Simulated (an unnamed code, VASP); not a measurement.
# Cross-check of SiO2 between VASP and the unnamed code, part 2 of 2

One calculation is typed for both programs; each brings its own data sets. How far apart do they land? The cell is taken from a series of runs on this material, whose earlier steps may have relaxed, scaled, displaced or heated it; both programs get it as it stands.

VASP 6.6.1 and the unnamed code.

So far: Set-up; the unnamed code: relaxation of cell and atoms, PBEsol.

### 3. VASP: relaxation of cell and atoms, PBEsol

Level of this step: PBEsol; plane waves and PAW (Si, O) (VASP).

The same cell, functional and mesh now go to VASP, with its own data sets.

Lines of VASP's logs that name or quote its potential files are left out.

Input file INCAR:

```
SYSTEM = SiO2
PREC = Accurate
ENCUT = 600
EDIFF = 1E-07
NELM = 120
ISMEAR = 0
SIGMA = 0.01
LREAL = .FALSE.
ALGO = Normal
GGA = PS
NBANDS = 33
LORBIT = 11
LWAVE = .FALSE.
LCHARG = .FALSE.
ISIF = 3
IBRION = 2
NSW = 80
EDIFFG = -0.005
LASPH = .TRUE.
GGA_COMPAT = .FALSE.
NELMIN = 4
EFERMI = MIDGAP
KPAR = 2
```

Input file POSCAR:

```
SiO2
1.0
    3.9980350000      2.3082660000      2.6208730000
   -3.9980350000      2.3082660000      2.6208730000
    0.0000000000     -4.6165330000      2.6208730000
Si O
3 6
Direct
    0.7148102481      0.2851896970      0.4999998642
    0.4999999739      0.7148102494      0.2851895860
    0.2851896956      0.4999999712      0.7148101425
    0.3089549967      0.6910449484      0.4999998642
    0.4999999141      0.3089550634      0.6910448317
    0.6910448817      0.5000000309      0.3089548967
    0.0000000209      0.3336021530      0.6663978261
    0.6663979192      0.0000000513      0.3336020295
    0.3336021320      0.6663978680      0.0000000000
```

Input file KPOINTS:

```
Automatic mesh
0
Gamma
6 6 6
0 0 0
```

The projector-augmented-wave data sets are Si and O (PBE family, release 64).

The run is started by

```
> mpirun -np 2 vasp_std
```

Numbers of over 12 decimals in the logs are rounded to 6 here.

Output:

```text
[banner, memory and clock lines left out]
running    2 mpi-ranks, on    1 nodes
 distrk:  each k-point on    1 cores,    2 groups
 distr:  one band on    1 cores,    1 groups

 POSCAR found type information on POSCAR SiO
 POSCAR found :  2 types and       9 ions
|                                                                             |
|               ----> ADVICE to this user running VASP <----                  |
|                                                                             |
|     You enforced a specific xc type in the INCAR file but a different       |
|     [... a line on the potential file left out ...]
|     I HOPE YOU KNOW WHAT YOU ARE DOING!                                     |
|                                                                             |

 LDA part: xc-table for (Slater+PW92), standard interpolation
 POSCAR, INCAR and KPOINTS ok, starting setup
 FFT: planning ... GRIDC
 FFT: planning ... GRID_SOFT
 FFT: planning ... GRID
 WAVECAR not read
 entering main loop
       N       E                     dE             d eps       ncg     rms          rms(c)
DAV:   1     0.338247365507E+03    0.33825E+03   -0.26060E+04  2112   0.146E+03
DAV:   2    -0.546830918649E+02   -0.39293E+03   -0.37519E+03  2852   0.317E+02
DAV:   3    -0.822865568119E+02   -0.27603E+02   -0.27453E+02  2642   0.908E+01
DAV:   4    -0.826758695101E+02   -0.38931E+00   -0.38880E+00  2670   0.119E+01
DAV:   5    -0.826831548891E+02   -0.72854E-02   -0.72828E-02  2640   0.160E+00    0.244E+01
DAV:   6    -0.739596749566E+02    0.87235E+01   -0.33375E+01  2399   0.304E+01    0.120E+01
DAV:   7    -0.738552550480E+02    0.10442E+00   -0.92250E-01  2662   0.477E+00    0.446E+00
DAV:   8    -0.738051187570E+02    0.50136E-01   -0.56753E-02  2663   0.178E+00    0.152E+00
DAV:   9    -0.738096666739E+02   -0.45479E-02   -0.24337E-02  2622   0.107E+00    0.358E-01
DAV:  10    -0.738154824341E+02   -0.58158E-02   -0.46868E-03  2296   0.357E-01    0.108E-01
DAV:  11    -0.738162909527E+02   -0.80852E-03   -0.15785E-03  2656   0.251E-01    0.550E-02
DAV:  12    -0.738163230926E+02   -0.32140E-04   -0.11657E-04  2631   0.655E-02    0.346E-02
DAV:  13    -0.738163513307E+02   -0.28238E-04   -0.60989E-05  2592   0.476E-02    0.136E-02
DAV:  14    -0.738163511384E+02    0.19232E-06   -0.12666E-05  2678   0.228E-02    0.287E-03
DAV:  15    -0.738163518732E+02   -0.73482E-06   -0.18907E-06  2672   0.921E-03    0.171E-03
DAV:  16    -0.738163519766E+02   -0.10339E-06   -0.20267E-07  2160   0.375E-03    0.552E-04
DAV:  17    -0.738163519978E+02   -0.21167E-07   -0.45273E-08  1904   0.139E-03
   1 F= -.73816352E+02 E0= -.73816352E+02  d E =-.738164E+02
[... from here on, the cycles between the ionic steps are left out ...]
   2 F= -.73815733E+02 E0= -.73815733E+02  d E =0.618713E-03
   3 F= -.73816626E+02 E0= -.73816626E+02  d E =-.274044E-03
   4 F= -.73816676E+02 E0= -.73816676E+02  d E =-.495524E-04
   5 F= -.73816690E+02 E0= -.73816690E+02  d E =-.639286E-04
   6 F= -.73816723E+02 E0= -.73816723E+02  d E =-.332190E-04
   7 F= -.73816724E+02 E0= -.73816724E+02  d E =-.337634E-04
   8 F= -.73816734E+02 E0= -.73816734E+02  d E =-.100374E-04
 ZBRENT: can't locate minimum, use default step
 trial-energy change:   -0.000010  1 .order   -0.000010   -0.000011   -0.000009
 step:   3.1854(harm=  6.6752)  dis= 0.00096  next Energy=   -73.816768 (dE=-0.448E-04)
 bond charge predicted
       N       E                     dE             d eps       ncg     rms          rms(c)
DAV:   1    -0.738168084694E+02   -0.74694E-04   -0.18019E-02  2116   0.823E-01    0.636E-02
DAV:   2    -0.738167657294E+02    0.42740E-04   -0.43672E-04  2675   0.128E-01    0.242E-02
DAV:   3    -0.738167546929E+02    0.11037E-04   -0.29243E-05  2622   0.371E-02    0.110E-02
DAV:   4    -0.738167521002E+02    0.25926E-05   -0.53263E-06  2680   0.158E-02    0.416E-03
DAV:   5    -0.738167518387E+02    0.26147E-06   -0.12337E-06  2638   0.745E-03    0.137E-03
DAV:   6    -0.738167518973E+02   -0.58541E-07   -0.16438E-07  1759   0.303E-03
   9 F= -.73816752E+02 E0= -.73816752E+02  d E =-.281635E-04
 curvature:  -2.71 expect dE=-0.123E-04 dE for cont linesearch -0.311E-05
 trial: gam= 0.05857 g(F)=  0.294E-05 g(S)=  0.161E-05 ort = 0.439E-05 (trialstep = 0.127E+01)
 search vector abs. value=  0.513E-05
 reached required accuracy - stopping structural energy minimisation
```

Parts of OUTCAR (step 3):

```text
ion  position               nearest neighbor table
   1  0.715  0.285  0.500-   8 1.62   7 1.62   6 1.63   5 1.63   2 2.98   3 2.98   3 3.09   2 3.09

  LATTYP: Found a trigonal (rhomboedric) cell.
 ALAT       =     5.3086111387
 COS(alpha) =    -0.1343871269

 Subroutine GETGRP returns: Found  6 space group operations
 (whereof  6 operations were pure point group operations)

The static configuration has the point symmetry D_3 .

 Found     32 irreducible k-points:

   k-points           NKPTS =     32   k-points in BZ     NKDIM =     32   number of bands    NBANDS=     33

   dimension x,y,z NGX =    42 NGY =   42 NGZ =   42
   dimension x,y,z NGXF=    84 NGYF=   84 NGZF=   84

   ENCUT  =  600.0 eV  44.10 Ry    6.64 a.u.  10.60 10.60 10.60*2*pi/ulx,y,z

   NELECT =      48.0000    total number of electrons

 k-points in reciprocal lattice and weights: Automatic mesh
   0.00000000  0.00000000  0.00000000       0.005
   0.16666667  0.00000000  0.00000000       0.028
   0.33333333  0.00000000 -0.00000000       0.028
   0.50000000  0.00000000 -0.00000000       0.014
   0.16666667  0.16666667  0.00000000       0.028
   0.33333333  0.16666667  0.00000000       0.056
   0.50000000  0.16666667  0.00000000       0.056
  -0.33333333  0.16666667  0.00000000       0.056
  -0.16666667  0.16666667  0.00000000       0.028
[...]
-0.33333333  0.50000000  0.33333333       0.028
   0.50000000  0.50000000  0.50000000       0.005

 average (electrostatic) potential at core
       1 -88.1916       2 -88.1916       3 -88.1916       4 -74.2199       5 -74.2199
       6 -74.2199       7 -74.3250       8 -74.3250       9 -74.3250

 E-fermi :   1.8636

 k-point     1 :       0.0000    0.0000    0.0000
  band No.  band energies     occupation
    ...
     20      -1.8037      2.00000
     21      -1.8037      2.00000
     22      -1.3181      2.00000
     23      -1.3181      2.00000
     24      -0.9606      2.00000
     25       4.6879      0.00000
     26       8.1588      0.00000
     27       8.2824      0.00000
     28       8.2824      0.00000
     29       8.2972      0.00000
    ...

 k-point     2 :       0.1667    0.0000    0.0000
  band No.  band energies     occupation
    ...
     20      -1.8436      2.00000
     21      -1.7880      2.00000
     22      -1.5110      2.00000
     23      -1.1846      2.00000
     24      -1.0257      2.00000
     25       4.9481      0.00000
     26       7.9600      0.00000
     27       8.1455      0.00000
     28       8.3948      0.00000
     29       8.5327      0.00000
    ...

 k-point     3 :       0.3333    0.0000   -0.0000
  band No.  band energies     occupation
    ...
     20      -1.9046      2.00000
     21      -1.8222      2.00000
     22      -1.7038      2.00000
     23      -1.2036      2.00000
     24      -1.0332      2.00000
     25       5.6118      0.00000
     26       7.4822      0.00000
     27       7.8502      0.00000
     28       8.5165      0.00000
     29       8.9059      0.00000
    ...

  Total       -0.0098830     -0.0098830     -0.0102854      0.0000000      0.0000000      0.0000000
  in kB       -0.1089949     -0.1089948     -0.1134323      0.0000000      0.0000000      0.0000000
  external PRESSURE =      -0.1104740 kB  Pullay stress =       0.0000000 kB

  energy-cutoff  :      600.00
  volume of cell :      145.28
      direct lattice vectors                 reciprocal lattice vectors
     3.996864580  2.307590257  2.625209935     0.125098059  0.072225406  0.126973981
    -3.996864580  2.307590257  2.625209935    -0.125098059  0.072225406  0.126973981
    -0.000000000 -4.615181516  2.625209937     0.000000000 -0.144450811  0.126973954

 POSITION                                       TOTAL-FORCE (eV/Angst)
 -----------------------------------------------------------------------------------
      1.71945     -0.00000      3.93781         0.000847      0.000000     -0.000000
     -0.85973      1.48909      3.93781        -0.000423      0.000733     -0.000000
     -0.85973     -1.48909      3.93781        -0.000423     -0.000733      0.000000
     -1.52808     -0.00000      3.93781        -0.000451      0.000000     -0.000000
      0.76404     -1.32335      3.93781         0.000226     -0.000391      0.000000
      0.76404      1.32335      3.93781         0.000226      0.000391     -0.000000
     -1.33300     -2.30636      2.62521         0.002203     -0.003815      0.000000
      2.66387     -0.00123      2.62521         0.002203      0.003815     -0.000000
     -1.33087     -2.30759      5.25042        -0.004405      0.000000      0.000000
 -----------------------------------------------------------------------------------
    total drift:                                0.001110     -0.003177      0.002179

  FREE ENERGIE OF THE ION-ELECTRON SYSTEM (eV)
  ---------------------------------------------------
  free  energy   TOTEN  =       -73.8167518973 eV

  energy  without entropy=      -73.8167518973  energy(sigma->0) =      -73.81675190

 reached required accuracy - stopping structural energy minimisation

 total charge
# of ion       s       p       d       tot
------------------------------------------
    1        0.648   0.997   0.000   1.645
    2        0.648   0.997   0.000   1.645
    3        0.648   0.997   0.000   1.645
    4        1.545   3.657   0.000   5.202
    5        1.545   3.657   0.000   5.202
    6        1.545   3.657   0.000   5.202
    7        1.540   3.685   0.000   5.225
    8        1.540   3.685   0.000   5.225
    9        1.540   3.685   0.000   5.225
--------------------------------------------------
tot         11.199  25.019   0.000  36.218

[... 3 further parts left out ...]
```

CONTCAR:

```
SiO2
   1.00000000000000
     3.9968645795965285    2.3075902572314431    2.6252099354655014
    -3.9968645795965285    2.3075902572314431    2.6252099354655014
    -0.0000000000000000   -4.6151815158236449    2.6252099369228690
  Si              O
     3     6
Direct
     0.7150998975323883    0.2849000475676124    0.4999998641999994
     0.4999999738999371    0.7150998988323244    0.2848999365676469
     0.2849000461676819    0.4999999712000637    0.7150997919323535
     0.3088402708923326    0.6911596742076681    0.4999998641999994
     0.4999999141000202    0.3088403375923477    0.6911595575076594
     0.6911596075076533    0.5000000308999789    0.3088401708923394
     0.0000000209000080    0.3335107047419835    0.6664892743580213
     0.6664893674580191    0.0000000512999944    0.3335105812419811
     0.3335106837419808    0.6664893162580192    1.0000000000000000
```

The run keeps the 6 symmetry operations of its start, so it cannot find a distortion of lower symmetry.

### 4. Differences

Known differences besides the potentials themselves: fixed occupations in the unnamed code, narrow Gaussian smearing in VASP; the unnamed code makes its cores anew for this functional, VASP keeps those of its PBE data sets; the unnamed code adds a Pulay correction to the stress that steers its cell, VASP none. Total energies have different zeros and are not compared.

Both answers:

```
                                         quantity  unnamed   VASP  difference
                                      volume (Å³)  145.13  145.28     -0.10 %
edge a after relaxation, in the typed setting (Å)   5.309   5.310     -0.02 %
```

### 5. Summary of results

- difference in volume (relaxation of cell and atoms, PBEsol): -0.099 %

What this shows: The difference in volume is -0.099 % (relaxation of cell and atoms, PBEsol), within the 1.2 % picked in this series as the mark of a large difference, as far as the stopping tolerances let one tell. Such differences can come from data sets, numerical settings and the points named under the comparisons, not from the functional's error against experiment.

[Lines on the potential files, build, host, timing and source positions are cut from VASP's logs without a mark.]

[Logs are printed without paths, hosts, clocks, repeated set-up lines and the standing remarks that a program may print on its own settings, such as how far it seeks lower states.]

[Hosts, paths, dates, database ids (printed as entryN), source tags and the programs' standing remarks are cut or masked in the printed files.]

[VASP runs that did not converge can be left out without a line of their own.]
